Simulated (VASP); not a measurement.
# Si: single point with PBEsol

The system is Si.

```xyz
2
Lattice="0.0000 2.7169 2.7169 2.7169 0.0000 2.7169 2.7169 2.7169 0.0000" Properties=species:S:1:pos:R:3 pbc="T T T"
Si    4.0753    4.0753    4.0753
Si    2.7169    2.7169    2.7169
```

```json
{
  "Program": "VASP 6.6.1",
  "Task": "single point",
  "Functional": "PBEsol",
  "Potentials or basis": "VASP PAW PBE potentials, release 64 (Si)",
  "Cutoff": "500 eV",
  "k mesh": "8 × 8 × 8",
  "Occupations": "fermi-dirac, width 0.02 eV",
  "Spin": "no spin polarisation",
  "Dipole correction": "no",
  "Further INCAR settings": "ALGO = Normal; EDIFF = 1e-06; NBANDS = 11"
}
```

- Pressure: 0.1 GPa
- Band gap on the k mesh: 0.51 eV (least direct gap 2.52 eV)

Levels at points of the mesh, in eV from the valence-band top:
| k point | band 1 | band 2 | band 3 | band 4 | band 5 | band 6 | band 7 | band 8 | band 9 |
| --- | --- | --- | --- | --- | --- | --- | --- | --- | --- |
| (0.00, 0.00, 0.00) | -11.98 | 0.00 | 0.00 | 0.00 | 2.52 | 2.52 | 2.52 | 3.30 | 7.69 |
| (0.50, 0.00, 0.00) | -9.63 | -7.01 | -1.20 | -1.20 | 1.46 | 3.27 | 3.27 | 7.51 | 10.51 |
| (0.50, 0.50, 0.00) | -7.82 | -7.82 | -2.87 | -2.87 | 0.59 | 0.59 | 10.05 | 10.05 | 10.93 |

Run time: 5.7 s on 1 thread of Intel(R) Xeon(R) Platinum 8488C (Sapphire Rapids), on a shared host, peak memory 0.15 GiB.

Caveat: the PAW data sets were made with another functional, which shifts forces and pressure a little. Expect the measured gap to be larger: semilocal functionals such as PBEsol lack the derivative discontinuity.
